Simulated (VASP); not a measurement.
# TaRu (P4mm) in VASP: single point with r2SCAN

Aim: the single point of TaRu with r2SCAN.

Everything below comes from runs of VASP 6.6.1. Logs are shortened: lines on timing, memory, paths and dates and some standing lists are left out, and cuts for length are marked.

**1. The cell of the first run**

The structure is tetragonal, space group P4mm (No. 99). The conventional cell has a = 3.053 Å, b = 3.053 Å, c = 3.389 Å, α = 90.00°, β = 90.00°, γ = 90.00°. Ta (site symmetry 4mm) has 8 Ru at 2.71 to 2.78 Å and 6 Ta at 3.05 to 3.39 Å within 3.6 Å. Ru (site symmetry 4mm) has 8 Ta at 2.71 to 2.78 Å and 6 Ru at 3.05 to 3.39 Å within 3.6 Å.

**2. Single point, r2SCAN (all Ta atoms moved +0.062 Å, as atom 1 along Cartesian [0 0 1])**

POSCAR reads:

```
TaRu
1.0
    3.0530000000      0.0000000000      0.0000000000
    0.0000000000      3.0530000000      0.0000000000
    0.0000000000      0.0000000000      3.3890000000
Ta Ru
1 1
Direct
    0.5000000000      0.5000000000      0.5184420183
    0.0000000000      0.0000000000      0.0000000000
```

INCAR.step1 reads:

```
PREC = Accurate
ENCUT = 520
ISMEAR = 0
SIGMA = 0.15
LREAL = False
LASPH = True
NELM = 80
NBANDS = 20
GGA = PE
ALGO = Normal
EDIFF = 1E-4
LWAVE = True
LCHARG = False
```

INCAR.step2 reads:

```
PREC = Accurate
ENCUT = 520
EDIFF = 1E-6
ISMEAR = 0
SIGMA = 0.15
LREAL = False
LASPH = True
NELM = 80
ALGO = Normal
ISIF = 2
LWAVE = False
LCHARG = False
METAGGA = R2SCAN
LMIXTAU = True
NBANDS = 20
ISTART = 1
```

KPOINTS reads:

```
Automatic mesh
0
Gamma
  16 16 14
```

Potentials or basis: VASP PAW PBE potentials, release 64 (Ta_pv, Ru_pv).

On the command line:

```sh
> cat potpaw_PBE.64/Ta_pv/POTCAR potpaw_PBE.64/Ru_pv/POTCAR > POTCAR
> cp INCAR.step1 INCAR
> mpirun -np 1 vasp_std > vasp.out
> cp INCAR.step2 INCAR
> mpirun -np 1 vasp_std > vasp.out
```

OUTCAR:

```text
PREC = Accurate
   ENCUT = 520
   EDIFF = 1E-6
   ISMEAR = 0
   LREAL = False
   LASPH = True
   NELM = 80
   ISIF = 2
   METAGGA = R2SCAN
   ISTART = 1

 ion  position               nearest neighbor table
   1  0.500  0.500  0.518-   2 2.71   2 2.71   2 2.71   2 2.71   2 2.78   2 2.78   2 2.78   2 2.78

   2  0.000  0.000  0.000-   1 2.71   1 2.71   1 2.71   1 2.71   1 2.78   1 2.78   1 2.78   1 2.78

  LATTYP: Found a simple tetragonal cell.
 ALAT       =     3.0530000000
 C/A-ratio  =     1.1100556829

  Lattice vectors:

 A1 = (   3.0530000000,   0.0000000000,   0.0000000000)
 A2 = (   0.0000000000,   3.0530000000,   0.0000000000)
 A3 = (   0.0000000000,   0.0000000000,   3.3890000000)

Analysis of symmetry for initial positions (statically):
=====================================================================
 Subroutine PRICEL returns:
 Original cell was already a primitive cell.

 Routine SETGRP: Setting up the symmetry group for a
 simple tetragonal supercell.

 Subroutine GETGRP returns: Found  8 space group operations
 (whereof  8 operations were pure point group operations)
 out of a pool of 16 trial point group operations.

The static configuration has the point symmetry C_4v.

Analysis of symmetry for dynamics (positions and initial velocities):
=====================================================================
 Subroutine PRICEL returns:
 Original cell was already a primitive cell.

 Routine SETGRP: Setting up the symmetry group for a
 simple tetragonal supercell.

 Subroutine GETGRP returns: Found  8 space group operations
 (whereof  8 operations were pure point group operations)
 out of a pool of 16 trial point group operations.

The dynamic configuration has the point symmetry C_4v.

 Subroutine INISYM returns: Found  8 space group operations
 (whereof  8 operations are pure point group operations),
 and found     1 'primitive' translations

----------------------------------------------------------------------------------------

                                     Primitive cell

  volume of cell :      31.5882

  direct lattice vectors                    reciprocal lattice vectors
     3.053000000  0.000000000  0.000000000     0.327546675  0.000000000  0.000000000
     0.000000000  3.053000000  0.000000000     0.000000000  0.327546675  0.000000000
     0.000000000  0.000000000  3.389000000     0.000000000  0.000000000  0.295072293

  length of vectors
     3.053000000  3.053000000  3.389000000     0.327546675  0.327546675  0.295072293

  position of ions in fractional coordinates (direct lattice)
     0.500000000  0.500000000  0.518442018
     0.000000000  0.000000000  0.000000000

  ion indices of the primitive-cell ions
   primitive index   ion index
                 1           1
                 2           2

----------------------------------------------------------------------------------------

 KPOINTS: Automatic mesh

Automatic generation of k-mesh.
 Grid dimensions read from file:
 generate k-points for:   16   16   14

 Generating k-lattice:

  Cartesian coordinates                     Fractional coordinates (reciprocal lattice)
     0.020471667  0.000000000  0.000000000     0.062500000  0.000000000  0.000000000
     0.000000000  0.020471667  0.000000000     0.000000000  0.062500000  0.000000000
     0.000000000  0.000000000  0.021076592     0.000000000  0.000000000  0.071428571

  Length of vectors
     0.020471667  0.020471667  0.021076592

  Shift w.r.t. Gamma in fractional coordinates (k-lattice)
     0.000000000  0.000000000  0.000000000

 Subroutine IBZKPT returns following result:
 ===========================================

 Found    360 irreducible k-points:

 Following reciprocal coordinates:
            Coordinates               Weight
  0.000000  0.000000  0.000000      1.000000
  0.062500  0.000000  0.000000      4.000000
  0.125000  0.000000  0.000000      4.000000
  0.187500  0.000000  0.000000      4.000000
  0.250000  0.000000  0.000000      4.000000
  0.312500  0.000000  0.000000      4.000000
[... 16 lines left out ...]
  0.437500  0.125000  0.000000      8.000000
  0.500000  0.125000  0.000000      4.000000
 [... further k-points ...]
   k-points           NKPTS =    360   k-points in BZ     NKDIM =    360   number of bands    NBANDS=     20
   number of dos      NEDOS =    301   number of ions     NIONS =      2
   total plane-waves  NPLWV =  16128
   dimension x,y,z NGX =    24 NGY =   24 NGZ =   28
   dimension x,y,z NGXF=    48 NGYF=   48 NGZF=   56
   ions per type =               1   1
   NGX,Y,Z   is equivalent  to a cutoff of  13.07, 13.07, 13.74 a.u.
   NGXF,Y,Z  is equivalent  to a cutoff of  26.14, 26.14, 27.47 a.u.
 SYSTEM =  unknown system
   PREC   = accura    normal or accurate (medium, high low for compatibility)
   ISTART =      1    job   : 0-new  1-cont  2-samecut
   ICHARG =      0    charge: 1-file 2-atom 10-const
   ISPIN  =      1    spin polarized calculation?
   LNONCOLLINEAR =      F non collinear calculations
   LSORBIT =      F    spin-orbit coupling
   LASPH  =      T    aspherical Exc in radial PAW
   ENCUT  =  520.0 eV  38.22 Ry    6.18 a.u.   5.68  5.68  6.30*2*pi/ulx,y,z
   NELM   =     80;   NELMIN=  2; NELMDL=  0     # of ELM steps
   EDIFF  = 0.1E-05   stopping-criterion for ELM
   LREAL  =      F    real-space projection
   EDIFFG = 0.1E-04   stopping-criterion for IOM
   NSW    =      0    number of steps for IOM
   IBRION =     -1    ionic relax: 0-MD 1-quasi-New 2-CG
   NFREE  =      0    steps in history (QN), initial steepest desc. (CG)
   ISIF   =      2    stress and relaxation
   ISYM   =      2    0-nonsym 1-usesym 2-fastsym
   POTIM  = 0.5000    time-step for ionic-motion
   TEBEG  =    0.0;   TEEND  =   0.0 temperature during run
   PSTRESS=    0.0 pullay stress
   NELECT =      25.0000    total number of electrons
   NUPDOWN=      -1.0000    fix difference up-down
   EMIN   =  10.00;   EMAX   =-10.00  energy-range for DOS
   EFERMI =   0.00;   METHOD = LEGACY
   ISMEAR =     0;   SIGMA  =   0.15  broadening in eV -4-tet -1-fermi 0-gaus
   EFERMI_NEDOS =   21; number of points for ismear=-14 and -15
   IALGO  =     38    algorithm
   IMIX   =      4    mixing-type and parameters
     AMIX     =   0.40;   BMIX     =  1.00
     AMIX_MAG =   1.60;   BMIX_MAG =  1.00
  volume/ion in A,a.u.               =      15.79       106.58
  Fermi-wavevector in a.u.,A,eV,Ry     =   1.514304  2.861620 31.199751  2.293117
  Thomas-Fermi vector in A             =   2.623980
   LORBIT       =      0    0 simple, 1 ext, 2 COOP (PROOUT), +10 PAW based schemes
   METAGGA = R2SCAN    functional components
   LHFCALC =     F    Hartree Fock is set to
   AEXX    =    0.0000 exact exchange contribution
   IVDW    =     0    specifies the selected vdW correction
   LEPSILON=     F    determine dielectric tensor
   LRPA    =     F    only Hartree local field effects (RPA)
 non-spin polarized calculation
 Gauss-broadening in eV      SIGMA  =   0.15
  energy-cutoff  :      520.00
  volume of cell :       31.59
 maximum number of plane-waves:       870
 NGX is ok and might be reduce to    24
   NGX = 11   NGY = 11   NGZ = 13

 number of electron      25.0000006 magnetization

 Free energy of the ion-electron system (eV)
  ---------------------------------------------------
  ext. energy  EPLUGINS =         0.00000000
  ---------------------------------------------------
  free energy    TOTEN  =       -74.70412169 eV

  energy without entropy =      -74.68460373  energy(sigma->0) =      -74.69436271

 E-fermi :   9.3209     XC(G=0): -14.4894

 val. band max:        9.3208436092   @ k =   0.5000   0.0000   0.4286
 cond. band min:       9.3235333393   @ k =   0.2500   0.0625   0.0000
 fundamental gap:      0.0026897301
 Fermi energy:         9.3209128171

 k-point     1 :       0.0000    0.0000    0.0000
  band No.  band energies     occupation
      1     -35.0908      2.00000
      2     -35.0555      2.00000
      3     -35.0555      2.00000
      4     -26.8606      2.00000
      5     -26.7209      2.00000
      6     -26.7209      2.00000
[... 12 lines left out ...]
     19      17.9759      0.00000
     20      19.0670      0.00000

 k-point     2 :       0.0625    0.0000    0.0000
  band No.  band energies     occupation
      1     -35.0895      2.00000
      2     -35.0619      2.00000
      3     -35.0546      2.00000
      4     -26.8605      2.00000
      5     -26.7404      2.00000
      6     -26.7203      2.00000
[... 12 lines left out ...]
     19      17.9735      0.00000
     20      18.7254      0.00000

 k-point     3 :       0.1250    0.0000    0.0000
  band No.  band energies     occupation
      1     -35.0860      2.00000
      2     -35.0802      2.00000
      3     -35.0519      2.00000
      4     -26.8601      2.00000
      5     -26.7956      2.00000
      6     -26.7184      2.00000
[... 12 lines left out ...]
     19      17.9740      0.00000
     20      18.0108      0.00000

 k-point     4 :       0.1875    0.0000    0.0000
  band No.  band energies     occupation
      1     -35.1075      2.00000
      2     -35.0807      2.00000
      3     -35.0479      2.00000
      4     -26.8774      2.00000
      5     -26.8595      2.00000
      6     -26.7157      2.00000
[... 12 lines left out ...]
     19      17.9742      0.00000
     20      19.4177      0.00000

 k-point     5 :       0.2500    0.0000    0.0000
  band No.  band energies     occupation
      1     -35.1395      2.00000
      2     -35.0744      2.00000
      3     -35.0432      2.00000
      4     -26.9725      2.00000
      5     -26.8589      2.00000
      6     -26.7124      2.00000
[... 12 lines left out ...]
     19      17.9740      0.00000
     20      19.6325      0.00000

 k-point     6 :       0.3125    0.0000    0.0000
  band No.  band energies     occupation
      1     -35.1713      2.00000
      2     -35.0681      2.00000
      3     -35.0385      2.00000
      4     -27.0662      2.00000
      5     -26.8583      2.00000
      6     -26.7091      2.00000
[... 12 lines left out ...]
     19      17.9740      0.00000
     20      19.6325      0.00000

 k-point     7 :       0.3750    0.0000    0.0000
  band No.  band energies     occupation
      1     -35.1982      2.00000
      2     -35.0628      2.00000
      3     -35.0345      2.00000
      4     -27.1446      2.00000
      5     -26.8578      2.00000
      6     -26.7064      2.00000
[... 12 lines left out ...]
     19      17.9739      0.00000
     20      19.6322      0.00000
[... 277 lines left out ...]
 k-point    20 :       0.2500    0.1250    0.0000
  band No.  band energies     occupation
      1     -35.1382      2.00000
      2     -35.0711      2.00000
      3     -35.0691      2.00000
      4     -26.9645      2.00000
      5     -26.8549      2.00000
      6     -26.7788      2.00000
[... 12 lines left out ...]
     19      17.9740      0.00000
     20      19.6307      0.00000

 k-point    21 :       0.3125    0.1250    0.0000
  band No.  band energies     occupation
      1     -35.1707      2.00000
      2     -35.0665      2.00000
      3     -35.0640      2.00000
      4     -27.0550      2.00000
      5     -26.8529      2.00000
      6     -26.7736      2.00000
[... 12 lines left out ...]
     19      17.9739      0.00000
     20      19.6312      0.00000

 k-point    22 :       0.3750    0.1250    0.0000
  band No.  band energies     occupation
      1     -35.1981      2.00000
      2     -35.0632      2.00000
      3     -35.0591      2.00000
      4     -27.1309      2.00000
      5     -26.8512      2.00000
      6     -26.7690      2.00000
[... 12 lines left out ...]
     19      17.9739      0.00000
     20      19.6312      0.00000

 k-point    23 :       0.4375    0.1250    0.0000
  band No.  band energies     occupation
      1     -35.2164      2.00000
      2     -35.0610      2.00000
      3     -35.0558      2.00000
      4     -27.1811      2.00000
      5     -26.8501      2.00000
      6     -26.7659      2.00000
[... 12 lines left out ...]
     19      17.9738      0.00000
     20      19.6311      0.00000

 k-point    24 :       0.5000    0.1250    0.0000
  band No.  band energies     occupation
      1     -35.2228      2.00000
      2     -35.0602      2.00000
      3     -35.0546      2.00000
      4     -27.1986      2.00000
      5     -26.8497      2.00000
      6     -26.7648      2.00000
[... 12 lines left out ...]
     19      17.9739      0.00000
     20      19.6311      0.00000

 [... further k-points ...]

------------------------ aborting loop because EDIFF is reached ----------------------------------------

  FORCE on cell =-STRESS in cart. coord.  units (eV):
  Direction    XX          YY          ZZ          XY          YZ          ZX
  --------------------------------------------------------------------------------------
  -------------------------------------------------------------------------------------
  Total       -0.0573730     -0.0573730      0.1941634      0.0000000      0.0000000      0.0000000
  in kB       -2.9099998     -2.9099998      9.8481077      0.0000000      0.0000000      0.0000000
  external PRESSURE =       1.3427027 kB  Pullay stress =       0.0000000 kB

 VOLUME and BASIS-vectors are now :
 -----------------------------------------------------------------------------
  energy-cutoff  :      520.00
  volume of cell :       31.59
      direct lattice vectors                 reciprocal lattice vectors
     3.053000000  0.000000000  0.000000000     0.327546675  0.000000000  0.000000000
     0.000000000  3.053000000  0.000000000     0.000000000  0.327546675  0.000000000
     0.000000000  0.000000000  3.389000000     0.000000000  0.000000000  0.295072293

 POSITION                                       TOTAL-FORCE (eV/Angst)
 -----------------------------------------------------------------------------------
      1.52650      1.52650      1.75700        -0.000000     -0.000000     -0.335055
      0.00000      0.00000      0.00000         0.000000      0.000000      0.335055
 -----------------------------------------------------------------------------------
    total drift:                                0.000000      0.000000     -0.000059

  FREE ENERGIE OF THE ION-ELECTRON SYSTEM (eV)
  ---------------------------------------------------
  free  energy   TOTEN  =       -74.7041216892 eV

  energy  without entropy=      -74.6846037269  energy(sigma->0) =      -74.69436271
```

Wall time 3.2 min (1 thread of Intel Xeon 6975P-C (Granite Rapids), shared host); peak memory 0.34 GiB.

What came out:

* Free energy: -74.7041 eV
* Pressure: 0.1 GPa
* Largest force: 0.335 eV/Å
* Band gap on the k mesh: zero (an odd number of electrons rules out a gap without spin polarisation)

Forces on the atoms (eV/Å):
```
Ta   0.000  0.000 -0.335
Ru   0.000  0.000  0.335
```

Stress tensor (GPa, compression positive):
```
-0.29  0.00  0.00
 0.00 -0.29  0.00
 0.00  0.00  0.98
```

Caveat: the cell differs from its parent crystal (all Ta atoms moved +0.062 Å, as atom 1 along Cartesian [0 0 1]); the PAW data sets were made with another functional, which shifts forces and pressure a little; spin-orbit coupling is left out, which moves the levels of the heavy elements.
